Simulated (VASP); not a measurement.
# Ti4P3 (I-43d) in VASP: electric field gradients with r2SCAN

Aim: the electric field gradients of Ti4P3 with r2SCAN.

Program: VASP 6.6.1. These are calculated values, not measurements. Logs are shortened: lines on timing, memory, paths and dates and some standing lists are left out, and cuts for length are marked.

**1. The cell of the first run**

Symmetry: I-43d, No. 220, cubic system. Conventional cell: a = 7.430 Å, b = 7.430 Å, c = 7.430 Å, α = 90.00°, β = 90.00°, γ = 90.00°. Within 3.3 Å of Ti (site symmetry 3) lie 6 P at 2.46 to 2.69 Å and 5 Ti at 2.88 to 3.22 Å. P (site symmetry -4) has 8 Ti at 2.46 to 2.69 Å within 3.2 Å.

**2. Electric field gradients, r2SCAN**

Contents of POSCAR:

```
Ti4P3
1.0
   -3.7149000000      3.7149000000      3.7149000000
    3.7149000000     -3.7149000000      3.7149000000
    3.7149000000      3.7149000000     -3.7149000000
Ti P
8 6
Direct
    0.1382466449      0.1382466449      0.1382466449
    0.8617533551      0.5000000000      0.0000000000
    0.5000000000      0.0000000000      0.3617533551
    0.0000000000      0.8617533551      0.5000000000
    0.3617533551      0.5000000000      0.0000000000
    0.6382466449      0.6382466449      0.6382466449
    0.0000000000      0.3617533551      0.5000000000
    0.5000000000      0.0000000000      0.8617533551
    0.2500000000      0.6250000000      0.3750000000
    0.3750000000      0.2500000000      0.6250000000
    0.7500000000      0.8750000000      0.1250000000
    0.1250000000      0.7500000000      0.8750000000
    0.6250000000      0.3750000000      0.2500000000
    0.8750000000      0.1250000000      0.7500000000
```

Contents of INCAR.step1:

```
ALGO = Normal
EDIFF = 1E-4
ENCUT = 520
GGA = PE
ISMEAR = -1
LASPH = T
LCHARG = F
LREAL = F
LWAVE = T
NBANDS = 76
NELM = 100
PREC = Accurate
SIGMA = 0.05
```

Contents of INCAR.step2:

```
ALGO = Normal
EDIFF = 1E-8
ENCUT = 520
ISIF = 2
ISMEAR = -1
ISTART = 1
LASPH = T
LCHARG = F
LEFG = T
LMIXTAU = T
LREAL = F
LWAVE = F
METAGGA = R2SCAN
NBANDS = 76
NELM = 100
PREC = Accurate
SIGMA = 0.05
```

Contents of KPOINTS:

```
k-points
0
Gamma
  6 6 6
```

Potentials or basis: VASP PAW PBE potentials, release 64 (Ti_sv, P).

Run with:

```sh
$ cat potpaw_PBE.64/Ti_sv/POTCAR potpaw_PBE.64/P/POTCAR > POTCAR
$ cp INCAR.step1 INCAR
$ mpirun -np 1 vasp_std > vasp.out
$ cp INCAR.step2 INCAR
$ mpirun -np 1 vasp_std > vasp.out
```

OUTCAR:

```text
EDIFF = 1E-8
   ENCUT = 520
   ISIF = 2
   ISMEAR = -1
   ISTART = 1
   LASPH = T
   LREAL = F
   METAGGA = R2SCAN
   NELM = 100
   PREC = Accurate

 ion  position               nearest neighbor table
   1  0.138  0.138  0.138-  11 2.46  12 2.46  14 2.46  10 2.69  13 2.69   9 2.69   3 2.88   5 2.88
                             7 2.88
   2  0.862  0.500  0.000-   9 2.46  12 2.46  14 2.46  10 2.69  13 2.69  11 2.69   4 2.88   6 2.88
                             8 2.88
   3  0.500  0.000  0.362-   9 2.46  10 2.46  14 2.46  12 2.69  13 2.69  11 2.69   1 2.88   7 2.88
                             5 2.88
   4  0.000  0.862  0.500-  10 2.46  11 2.46  14 2.46  12 2.69  13 2.69   9 2.69   6 2.88   8 2.88
                             2 2.88
   5  0.362  0.500  0.000-  10 2.46  11 2.46  13 2.46  12 2.69   9 2.69  14 2.69   1 2.88   3 2.88
                             7 2.88
   6  0.638  0.638  0.638-   9 2.46  10 2.46  13 2.46  12 2.69  11 2.69  14 2.69   2 2.88   4 2.88
                             8 2.88
   7  0.000  0.362  0.500-   9 2.46  12 2.46  13 2.46  10 2.69  11 2.69  14 2.69   1 2.88   5 2.88
                             3 2.88
   8  0.500  0.000  0.862-  11 2.46  12 2.46  13 2.46  10 2.69   9 2.69  14 2.69   2 2.88   6 2.88
                             4 2.88
   9  0.250  0.625  0.375-   2 2.46   3 2.46   6 2.46   7 2.46   5 2.69   1 2.69   4 2.69   8 2.69
[... 7 lines left out ...]
  13  0.625  0.375  0.250-   5 2.46   6 2.46   7 2.46   8 2.46   1 2.69   2 2.69   3 2.69   4 2.69

  14  0.875  0.125  0.750-   1 2.46   2 2.46   3 2.46   4 2.46   5 2.69   6 2.69   7 2.69   8 2.69

  LATTYP: Found a body centered cubic cell.
 ALAT       =     7.4298000000

  Lattice vectors:

 A1 = (  -3.7149000000,   3.7149000000,   3.7149000000)
 A2 = (   3.7149000000,  -3.7149000000,   3.7149000000)
 A3 = (   3.7149000000,   3.7149000000,  -3.7149000000)

Analysis of symmetry for initial positions (statically):
=====================================================================
 Subroutine PRICEL returns:
 Original cell was already a primitive cell.

 Routine SETGRP: Setting up the symmetry group for a
 body centered cubic supercell.

 Subroutine GETGRP returns: Found 24 space group operations
 (whereof  3 operations were pure point group operations)
 out of a pool of 48 trial point group operations.

The static configuration has the point symmetry C_3 .
 The point group associated with its full space group is T_d .

Analysis of symmetry for dynamics (positions and initial velocities):
[... 1453 lines left out ...]
     -0.51357      3.20133      0.51357         0.027234      0.027234     -0.027234
      5.05878     -1.34388      1.34388         0.027234     -0.027234      0.027234
      0.51357     -0.51357      3.20133        -0.027234      0.027234      0.027234
      2.37102      2.37102      2.37102        -0.027234     -0.027234     -0.027234
      3.20133      0.51357     -0.51357         0.027234     -0.027234      0.027234
      1.34388      5.05878     -1.34388         0.027234      0.027234     -0.027234
      2.78618      0.00000      1.85745        -0.000000      0.000000      0.000000
      1.85745      2.78618      0.00000        -0.000000      0.000000      0.000000
      0.92873      0.00000      5.57235        -0.000000      0.000000      0.000000
      5.57235      0.92873      0.00000        -0.000000      0.000000      0.000000
      0.00000      1.85745      2.78618        -0.000000      0.000000      0.000000
      0.00000      5.57235      0.92873        -0.000000      0.000000      0.000000
 -----------------------------------------------------------------------------------
    total drift:                                0.000001      0.000001      0.000001

  FREE ENERGIE OF THE ION-ELECTRON SYSTEM (eV)
  ---------------------------------------------------
  free  energy   TOTEN  =      -174.9184167138 eV

  energy  without entropy=     -174.8400112193  energy(sigma->0) =     -174.87921397

 Electric field gradients (V/A^2)
---------------------------------------------------------------------
 ion       V_xx      V_yy      V_zz      V_xy      V_xz      V_yz
---------------------------------------------------------------------
   1      -0.000    -0.000     0.000     4.475     4.475     4.475
   2       0.000    -0.000    -0.000    -4.473    -4.473     4.476
   3      -0.000    -0.000     0.000     4.476    -4.473    -4.473
   4      -0.000     0.000    -0.000    -4.473     4.476    -4.473
   5       0.000    -0.000    -0.000    -4.473    -4.473     4.476
   6      -0.000     0.000     0.000     4.475     4.475     4.475
   7      -0.000     0.000    -0.000    -4.473     4.476    -4.473
   8      -0.000    -0.000     0.000     4.476    -4.473    -4.473
   9      36.829   -18.415   -18.415     0.001     0.001     0.001
  10     -18.415    36.829   -18.415     0.001     0.001     0.001
  11      36.829   -18.415   -18.415     0.001     0.001     0.001
  12     -18.415    36.829   -18.415     0.001     0.001     0.001
  13     -18.415   -18.415    36.829     0.001     0.001     0.001
  14     -18.415   -18.415    36.829     0.001     0.001     0.001
---------------------------------------------------------------------

 Electric field gradients after diagonalization (V/A^2)
 (convention: |V_zz| > |V_xx| > |V_yy|)
----------------------------------------------------------------------
 ion       V_xx      V_yy      V_zz     asymmetry (V_yy - V_xx)/ V_zz
----------------------------------------------------------------------
   1      -4.475    -4.475     8.950       0.000
   2      -4.476    -4.472     8.948       0.000
   3      -4.476    -4.472     8.948       0.000
   4      -4.476    -4.472     8.948       0.000
   5      -4.476    -4.472     8.948       0.000
   6      -4.475    -4.475     8.950       0.000
   7      -4.476    -4.472     8.948       0.000
   8      -4.476    -4.472     8.948       0.000
   9     -18.415   -18.414    36.829       0.000
  10     -18.415   -18.414    36.829       0.000
  11     -18.415   -18.414    36.829       0.000
  12     -18.415   -18.414    36.829       0.000
  13     -18.415   -18.414    36.829       0.000
  14     -18.415   -18.414    36.829       0.000
----------------------------------------------------------------------

           NMR quadrupolar parameters

 Cq : quadrupolar parameter    Cq=e*Q*V_zz/h
 eta: asymmetry parameters     (V_yy - V_xx)/ V_zz
 Q  : nuclear electric quadrupole moment in mb (millibarn)
----------------------------------------------------------------------
 ion       Cq(MHz)       eta       Q (mb)
----------------------------------------------------------------------
   1       0.022       0.000       1.000
   2       0.022       0.000       1.000
   3       0.022       0.000       1.000
   4       0.022       0.000       1.000
   5       0.022       0.000       1.000
   6       0.022       0.000       1.000
   7       0.022       0.000       1.000
   8       0.022       0.000       1.000
   9       0.089       0.000       1.000
  10       0.089       0.000       1.000
  11       0.089       0.000       1.000
  12       0.089       0.000       1.000
  13       0.089       0.000       1.000
  14       0.089       0.000       1.000
----------------------------------------------------------------------
```

OUTCAR.step1:

```text
EDIFF = 1E-4
   ENCUT = 520
   GGA = PE
   ISMEAR = -1
   LASPH = T
[... 1519 lines left out ...]
      0.92873      0.00000      5.57235         0.000000     -0.000000     -0.000000
      5.57235      0.92873      0.00000         0.000000     -0.000000     -0.000000
      0.00000      1.85745      2.78618         0.000000     -0.000000     -0.000000
      0.00000      5.57235      0.92873         0.000000     -0.000000     -0.000000
 -----------------------------------------------------------------------------------
    total drift:                               -0.000001     -0.000001     -0.000001

  FREE ENERGIE OF THE ION-ELECTRON SYSTEM (eV)
  ---------------------------------------------------
  free  energy   TOTEN  =      -111.3346516449 eV

  energy  without entropy=     -111.2513643705  energy(sigma->0) =     -111.29300801
```

It took 18 min on 1 thread of AMD EPYC 9R45 (Zen 5), shared host; peak memory 0.44 GiB.

Results:

```
Free energy                             : -174.9184 eV
Pressure                                : -0.8 GPa
Largest force                           : 0.047 eV/Å
Band gap on the k mesh                  : zero (bands 63 and 64 overlap by 1.11 eV)
Largest electric field gradient by atom : Ti +8.9; P +36.8 V/Å²
```

Forces in eV/Å, atoms in the order of the input:
```
Ti  -0.027 -0.027 -0.027
Ti  -0.027  0.027  0.027
Ti   0.027  0.027 -0.027
Ti   0.027 -0.027  0.027
Ti  -0.027  0.027  0.027
Ti  -0.027 -0.027 -0.027
Ti   0.027 -0.027  0.027
Ti   0.027  0.027 -0.027
P    0.000  0.000  0.000
P    0.000  0.000  0.000
P    0.000  0.000  0.000
P    0.000  0.000  0.000
P    0.000  0.000  0.000
P    0.000  0.000  0.000
```

Electric field gradients, principal values (V/Å²):
| atom | least | middle | greatest (by size) |
| --- | --- | --- | --- |
| 1 Ti | -4.475 | -4.475 | 8.950 |
| 2 Ti | -4.472 | -4.476 | 8.948 |
| 3 Ti | -4.472 | -4.476 | 8.948 |
| 4 Ti | -4.472 | -4.476 | 8.948 |
| 5 Ti | -4.472 | -4.476 | 8.948 |
| 6 Ti | -4.475 | -4.475 | 8.950 |
| 7 Ti | -4.472 | -4.476 | 8.948 |
| 8 Ti | -4.472 | -4.476 | 8.948 |
| 9 P | -18.414 | -18.415 | 36.829 |
| 10 P | -18.414 | -18.415 | 36.829 |
| 11 P | -18.414 | -18.415 | 36.829 |
| 12 P | -18.414 | -18.415 | 36.829 |
| 13 P | -18.414 | -18.415 | 36.829 |
| 14 P | -18.414 | -18.415 | 36.829 |

Caveat: without QUAD_EFG the Cq values of the log hold for a quadrupole moment of 1 mb, not for the nuclei; the PAW data sets were made with another functional, which shifts forces and pressure a little.
